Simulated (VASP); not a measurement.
# ZnPbN2 with RPBE: from relaxation to properties, part 2 of 2

Aim: relax ZnPbN2, then compute properties on the relaxed cell. The cell is invented: it takes the structure of a Materials Project entry for ZnGeAs2 (space group 115 there), with some of its atoms replaced by other elements, volume scaled by an estimate. It may not be a known or stable phase.

VASP 6.6.1, plane waves and PAW; the level of theory is named at each step.

Still holding for the runs below: The k-mesh is coarse for a metal. The electron count would fill whole bands, but the bands touch or overlap. That can be a semimetal, a small gap that the functional closes or, with several bands partly filled, an ordinary metal.

So far. Step 5 (Band structure (RPBE)): There is no gap at this level: valence and conduction bands touch or overlap by little, or lie apart by less than the smearing. Semilocal levels underestimate gaps, so a small one may be lost here. Step 6 (Density of states (RPBE)): The finer mesh and the other smearing move the Fermi level by -0.01 eV from the 6×6×5 run, a small shift, which tests the Fermi level alone.

### 7. Bands along the symmetry lines (RPBE + SOC)

This step: RPBE, spin-orbit coupling; plane waves and PAW (Pb_d, Zn, N); invented cell (VASP 6.6.1).

Levels along the symmetry lines show where the bands peak and cross; KPOINTS_OPT computes them in the converged potential. Spin-orbit coupling needs spinors and the noncollinear program, where each band holds one electron.

INCAR

```
SYSTEM = ZnPbN2
PREC = Accurate
ENCUT = 520
EDIFF = 1E-06
NELM = 100
ISMEAR = 0
SIGMA = 0.05
LREAL = .FALSE.
ALGO = Normal
GGA = RP
LNONCOLLINEAR = .TRUE.
MAGMOM = 0 0 0 0 0 0 0 0 0 0 0 0
NBANDS = 48
GGA_COMPAT = .FALSE.
LASPH = .TRUE.
LSORBIT = .TRUE.
LORBIT = 11
LWAVE = .FALSE.
LCHARG = .FALSE.
KPAR = 2
```

POSCAR

```
ZnPbN2
1.0
    3.5782474918      0.0000000000      0.0000000000
    0.0000000000      3.5782474918      0.0000000000
    0.0000000000      0.0000000000      4.8782635182
Pb Zn N
1 1 2
Direct
    0.0000000000      0.0000000000      0.5000000000
    0.5000000000      0.5000000000      0.0000000000
    0.5000000000      0.0000000000      0.7757815908
    0.0000000000      0.5000000000      0.2242184092
```

KPOINTS

```
Automatic mesh
0
Gamma
5 5 4
0 0 0
```

KPOINTS_OPT

```
Line mode
16
Line-mode
Reciprocal
  0.00000000   0.00000000   0.00000000 GAMMA
  0.00000000   0.50000000   0.00000000 X

  0.00000000   0.50000000   0.00000000 X
  0.50000000   0.50000000   0.00000000 M

  0.50000000   0.50000000   0.00000000 M
  0.00000000   0.00000000   0.00000000 GAMMA

  0.00000000   0.00000000   0.00000000 GAMMA
  0.00000000   0.00000000   0.50000000 Z

  0.00000000   0.00000000   0.50000000 Z
  0.00000000   0.50000000   0.50000000 R

  0.00000000   0.50000000   0.50000000 R
  0.50000000   0.50000000   0.50000000 A

  0.50000000   0.50000000   0.50000000 A
  0.00000000   0.00000000   0.50000000 Z

  0.00000000   0.50000000   0.00000000 X
  0.00000000   0.50000000   0.50000000 R

  0.50000000   0.50000000   0.00000000 M
  0.50000000   0.50000000   0.50000000 A
```

The projector-augmented-wave data sets are Pb_d, Zn and N (PBE family, release 64).

On the command line:

```bash
mpirun -np 2 vasp_ncl
```

Run time: 6.9 min. Hardware: 2 MPI ranks of AMD EPYC 7R43, shared host; peak memory 0.75 GiB.

LASPH is on here and off in scalar runs of this session, so a comparison with those holds both changes.

This step gave:

```
SCF cycles              : 16
bands                   : 48
irreducible k-points    : 21
free energy (TOTEN)     : -18.26 eV
energy at zero smearing : -18.25 eV
Fermi energy            : 4.318 eV
pressure                : -0.2180 GPa
```

On-site spin-orbit energy by atom:

| atom | on-site spin-orbit energy (eV) |
| --- | --- |
| Pb1 | -0.871 |
| Zn2 | -0.008 |
| N3 | 0.000 |
| N4 | 0.000 |

Electronic bands along the path, in eV, zero at the Fermi level; # counts the bands kept in this run:

```csv
point,#19,#20,#21,#22,#23,#24,#25,#26
Γ,-0.03,-0.03,-0.02,-0.02,0.00,0.00,2.94,2.94
0.53 of the way,-0.98,-0.83,-0.25,-0.22,1.20,1.28,4.23,4.26
X,-1.31,-1.31,-0.68,-0.68,2.08,2.08,4.54,4.54
0.53 of the way,-2.12,-2.07,-1.61,-1.58,2.46,2.51,3.61,3.65
M,-2.25,-2.25,-1.64,-1.64,2.59,2.59,2.66,2.66
0.47 of the way,-1.40,-1.39,-1.15,-1.06,2.00,2.01,4.26,4.27
Γ,-0.03,-0.03,-0.02,-0.02,0.00,0.00,2.94,2.94
0.53 of the way,-0.48,-0.48,-0.38,-0.38,1.05,1.05,3.05,3.05
Z,-1.03,-1.03,-0.95,-0.95,1.93,1.93,2.85,2.85
0.53 of the way,-1.01,-0.97,-0.81,-0.80,1.49,1.53,3.53,3.93
R,-0.66,-0.66,-0.55,-0.55,0.70,0.70,3.41,3.41
0.47 of the way,-1.77,-1.52,-1.03,-0.99,2.20,2.22,4.58,4.62
A,-2.90,-2.90,-2.12,-2.12,3.24,3.24,4.79,4.79
0.47 of the way,-1.09,-1.03,-0.73,-0.72,2.16,2.16,4.96,5.07
Z,-1.03,-1.03,-0.95,-0.95,1.93,1.93,2.85,2.85
jump to X,-1.31,-1.31,-0.68,-0.68,2.08,2.08,4.54,4.54
0.47 of the way,-1.24,-1.24,-0.67,-0.67,1.55,1.55,4.07,4.07
R,-0.66,-0.66,-0.55,-0.55,0.70,0.70,3.41,3.41
jump to M,-2.25,-2.25,-1.64,-1.64,2.59,2.59,2.66,2.66
0.53 of the way,-2.68,-2.68,-1.90,-1.90,2.97,2.97,3.70,3.70
A,-2.90,-2.90,-2.12,-2.12,3.24,3.24,4.79,4.79
```

Of the projections kept (Pb, Zn, N), the largest for each band there, as a share of the weight inside these atoms' spheres; weight between the spheres isn't counted:

```csv
point,#19,#20,#21,#22,#23,#24,#25,#26
Γ,N 0.72,N 0.72,N 0.77,N 0.77,N 0.76,N 0.76,Pb 0.58,Pb 0.58
X,N 0.70,N 0.70,N 0.70,N 0.70,N 0.67,N 0.67,N 0.67,N 0.67
M,N 0.70,N 0.70,N 0.68,N 0.68,N 0.55,N 0.55,Pb 0.50,Pb 0.50
Γ,N 0.72,N 0.72,N 0.77,N 0.77,N 0.76,N 0.76,Pb 0.58,Pb 0.58
Z,N 0.66,N 0.66,N 0.63,N 0.63,N 0.77,N 0.77,Pb 0.46,Pb 0.46
R,N 0.71,N 0.71,N 0.71,N 0.71,N 0.51,N 0.51,Zn 0.46,Zn 0.46
```

There is no gap at this level: valence and conduction bands touch or overlap by little, or lie apart by less than the smearing. Semilocal levels underestimate gaps, so a small one may be lost here.

### 8. Volume scan with RPBE, volume scale 0.94

This step: RPBE; plane waves and PAW (Pb_d, Zn, N); invented cell (VASP 6.6.1).

An equation of state needs energies on both sides of the minimum, all on one mesh and cutoff.

INCAR

```
SYSTEM = ZnPbN2
PREC = Accurate
ENCUT = 520
EDIFF = 1E-06
NELM = 100
ISMEAR = 0
SIGMA = 0.05
LREAL = .FALSE.
ALGO = Normal
GGA = RP
NBANDS = 24
LORBIT = 11
LWAVE = .FALSE.
LCHARG = .FALSE.
KPAR = 2
ISIF = 2
```

POSCAR

```
ZnPbN2
1.0
    3.5052015365      0.0000000000      0.0000000000
    0.0000000000      3.5052015365      0.0000000000
    0.0000000000      0.0000000000      4.7786791771
Pb Zn N
1 1 2
Direct
    0.0000000000      0.0000000000      0.5000000000
    0.5000000000      0.5000000000      0.0000000000
    0.5000000000      0.0000000000      0.7757815908
    0.0000000000      0.5000000000      0.2242184092
```

KPOINTS

```
Automatic mesh
0
Gamma
6 6 5
0 0 0
```

On the command line:

```bash
mpirun -np 2 vasp_std
```

Run time: 31 s. Hardware: 2 MPI ranks; peak memory 0.33 GiB; 60 s of CPU time.

The scan keeps the cell's shape and the fractional positions fixed.

Numbers from this step:

| Item | Value |
| --- | --- |
| SCF cycles | 14 |
| bands | 24 |
| irreducible k-points | 30 |
| free energy (TOTEN) | -17.74 eV |
| energy at zero smearing | -17.74 eV |
| Fermi energy | 5.013 eV |
| pressure | 7.317 GPa |

Force by atom:

```
atom  x (eV/Å)  y (eV/Å)  z (eV/Å)   size
 Pb1     0.000     0.000     0.000  0.000
 Zn2     0.000     0.000     0.000  0.000
  N3     0.000     0.000     0.118  0.118
  N4     0.000     0.000    -0.118  0.118
```

The pressure here is 7.32 GPa.

### 9. Volume scan with RPBE, volume scale 0.96

INCAR is that of step 8.

POSCAR

```
ZnPbN2
1.0
    3.5298868677      0.0000000000      0.0000000000
    0.0000000000      3.5298868677      0.0000000000
    0.0000000000      0.0000000000      4.8123329561
Pb Zn N
1 1 2
Direct
    0.0000000000      0.0000000000      0.5000000000
    0.5000000000      0.5000000000      0.0000000000
    0.5000000000      0.0000000000      0.7757815908
    0.0000000000      0.5000000000      0.2242184092
```

KPOINTS is that of step 8.

On the command line:

```bash
mpirun -np 2 vasp_std
```

Elapsed: 24 s, on 2 MPI ranks; peak memory 0.33 GiB.

Numbers from this step:

```
free energy (TOTEN)     : -17.79 eV
energy at zero smearing : -17.79 eV
Fermi energy            : 4.781 eV
pressure                : 4.591 GPa
```

Force by atom:

```csv
atom,x (eV/Å),y (eV/Å),z (eV/Å),size
Pb1,0.0000,0.0000,0.0000,0.0000
Zn2,0.0000,0.0000,0.0000,0.0000
N3,0.0000,0.0000,0.0747,0.0747
N4,0.0000,0.0000,-0.0747,0.0747
```

The pressure falls from 7.32 to 4.59 GPa.

The run ends at a pressure of 4.59 GPa, with forces up to 0.075 eV/Å.

### 10. Volume scan with RPBE, volume scale 0.98

INCAR is that of step 9.

POSCAR

```
ZnPbN2
1.0
    3.5542316844      0.0000000000      0.0000000000
    0.0000000000      3.5542316844      0.0000000000
    0.0000000000      0.0000000000      4.8455225081
Pb Zn N
1 1 2
Direct
    0.0000000000      0.0000000000      0.5000000000
    0.5000000000      0.5000000000      0.0000000000
    0.5000000000      0.0000000000      0.7757815908
    0.0000000000      0.5000000000      0.2242184092
```

KPOINTS is that of step 9.

On the command line:

```bash
mpirun -np 2 vasp_std
```

Wall time 23 s (2 MPI ranks); peak memory 0.32 GiB.

The pressure falls from 4.59 to 2.18 GPa.

The run ends at a pressure of 2.18 GPa, with forces up to 0.036 eV/Å.

### 11. Volume scan with RPBE, volume scale 1

INCAR is that of step 10.

POSCAR

```
ZnPbN2
1.0
    3.5782474918      0.0000000000      0.0000000000
    0.0000000000      3.5782474918      0.0000000000
    0.0000000000      0.0000000000      4.8782635182
Pb Zn N
1 1 2
Direct
    0.0000000000      0.0000000000      0.5000000000
    0.5000000000      0.5000000000      0.0000000000
    0.5000000000      0.0000000000      0.7757815908
    0.0000000000      0.5000000000      0.2242184092
```

KPOINTS is that of step 10.

On the command line:

```bash
mpirun -np 2 vasp_std
```

Run time: 26 s. Hardware: 2 MPI ranks; peak memory 0.33 GiB.

The pressure falls from 2.18 to 0.03 GPa.

The run ends at a pressure of 0.03 GPa, with forces up to 0.0014 eV/Å.

### 12. Volume scan with RPBE, volume scale 1.02

INCAR is that of step 11.

POSCAR

```
ZnPbN2
1.0
    3.6019451857      0.0000000000      0.0000000000
    0.0000000000      3.6019451857      0.0000000000
    0.0000000000      0.0000000000      4.9105708406
Pb Zn N
1 1 2
Direct
    0.0000000000      0.0000000000      0.5000000000
    0.5000000000      0.5000000000      0.0000000000
    0.5000000000      0.0000000000      0.7757815908
    0.0000000000      0.5000000000      0.2242184092
```

KPOINTS is that of step 11.

On the command line:

```bash
mpirun -np 2 vasp_std
```

Wall time 27 s (2 MPI ranks); peak memory 0.32 GiB.

The pressure falls from 0.03 to -1.89 GPa.

The run ends at a pressure of -1.89 GPa, with forces up to 0.030 eV/Å.

### 13. Volume scan with RPBE, volume scale 1.04

INCAR is that of step 12.

POSCAR

```
ZnPbN2
1.0
    3.6253350955      0.0000000000      0.0000000000
    0.0000000000      3.6253350955      0.0000000000
    0.0000000000      0.0000000000      4.9424585578
Pb Zn N
1 1 2
Direct
    0.0000000000      0.0000000000      0.5000000000
    0.5000000000      0.5000000000      0.0000000000
    0.5000000000      0.0000000000      0.7757815908
    0.0000000000      0.5000000000      0.2242184092
```

KPOINTS is that of step 12.

On the command line:

```bash
mpirun -np 2 vasp_std
```

It took 26 s on 2 MPI ranks; peak memory 0.33 GiB.

The pressure falls from -1.89 to -3.61 GPa.

The run ends at a pressure of -3.61 GPa, with forces up to 0.058 eV/Å.

### 14. Volume scan with RPBE, volume scale 1.06

A prediction first. A least-squares parabola for the 6 pressures of evenly scaled cells so far, P = 0.02 -102.1 t +252 t² GPa with t = ln(V/V₁) and V₁ the volume at scale 1, gives -5.07 GPa at t = +0.0583.

INCAR is that of step 13.

POSCAR

```
ZnPbN2
1.0
    3.6484270244      0.0000000000      0.0000000000
    0.0000000000      3.6484270244      0.0000000000
    0.0000000000      0.0000000000      4.9739400343
Pb Zn N
1 1 2
Direct
    0.0000000000      0.0000000000      0.5000000000
    0.5000000000      0.5000000000      0.0000000000
    0.5000000000      0.0000000000      0.7757815908
    0.0000000000      0.5000000000      0.2242184092
```

KPOINTS is that of step 13.

On the command line:

```bash
mpirun -np 2 vasp_std
```

The job ended after 26 s (2 MPI ranks; peak memory 0.33 GiB).

The pressure falls from -3.61 to -5.13 GPa. The parabola predicted -5.07 GPa, +0.06 GPa off.

### 15. Side by side

Times are for 2 MPI ranks of AMD EPYC 7R43, shared host. The runs compared:

```
no.  volume scale  energy above the lowest point (meV/atom)  pressure (GPa)  time  memory (GiB)
  1          0.94                                     21.01           7.317  31 s          0.33
  2          0.96                                      9.17           4.591  24 s          0.33
  3          0.98                                      2.35           2.180  23 s          0.32
  4             1                                         0         0.03356  26 s          0.33
  5          1.02                                      1.64          -1.891  27 s          0.32
  6          1.04                                      6.81          -3.606  26 s          0.33
  7          1.06                                     15.14          -5.131  26 s          0.33
```

### 16. Fit for RPBE

This step: Birch-Murnaghan fit, RPBE; plane waves and PAW; invented cell (VASP 6.6.1).

No new run; the numbers come from the runs before.

Numbers from this step:

* pressure derivative of the bulk modulus: 4.810
* r.m.s. error of the fit: 2.26e-6 eV/atom
* minimum inside the sampled range: yes
* bulk modulus: 101.3 GPa
* equilibrium volume of the fit: 15.64 Å³/atom

The energy above the fitted minimum by volume:

| volume (Å³/atom) | energy above the fitted minimum (eV/atom) |
| --- | --- |
| 14.678 | 0.0210 |
| 14.991 | 0.00917 |
| 15.303 | 0.00236 |
| 15.615 | 5.3e-6 |
| 15.927 | 0.00164 |
| 16.240 | 0.00682 |
| 16.552 | 0.0151 |

The fit over cells of fixed shape and fractional positions puts the volume +0.14 % from the relaxed one. At a finite cutoff and mesh the minimum of the energy and the zero of the stress don't quite coincide, and the relaxation stops at a threshold. The atoms bear forces along the scan, since they were held; freeing them would lower the modulus.

### 17. Results

- relaxed volume: 15.62 Å³/atom
- relaxed conventional cell a, b, c: 3.578, 3.578, 4.878 Å
- space group after relaxing, within 0.02 Å: P-4m2 (No. 115)
- band gap: none; the bands touch or overlap by little, or lie apart by less than the smearing
- DOS at the Fermi level: 0.00135 states/eV/cell
- band gap (RPBE + SOC): none; the bands touch or overlap by little, or lie apart by less than the smearing
- bulk modulus from the fit: 101 GPa
- volume from the fit: 15.6 Å³/atom

**Reading.** With RPBE, ZnPbN2 relaxes to 15.62 Å³/atom in space group P-4m2 (held by the symmetry of the run), has valence and conduction bands that touch or overlap by little (a semimetal, or a small gap that this level closes) and has a bulk modulus of 101 GPa at fixed shape and positions, an upper bound. Band structure (RPBE): Of the bands kept, 1 crosses the Fermi level on this path. Bands along the symmetry lines (RPBE + SOC): Of the bands kept, 2 cross the Fermi level on this path (spinor bands, one electron each). LASPH was switched on together with spin-orbit coupling, so shifts put down to the coupling hold both changes, and that of the mesh where it differs. No search among competing phases was made. All values are for a static lattice at zero temperature.

[Lines on the potential files, build, host, timing and source positions are cut from VASP's logs without a mark.]

[Logs are printed without paths, hosts, clocks, repeated set-up lines and the standing remarks that a program may print on its own settings, such as how far it seeks lower states.]

[Hosts, paths, dates, database ids (printed as entryN), source tags and the programs' standing remarks are cut or masked in the printed files.]

[A measured line is paired with the nearest computed mode of its activity, which favours agreement.]

[In band tables of VASP the shares of atoms and orbitals are scaled to a sum of 1 inside the atoms' spheres.]
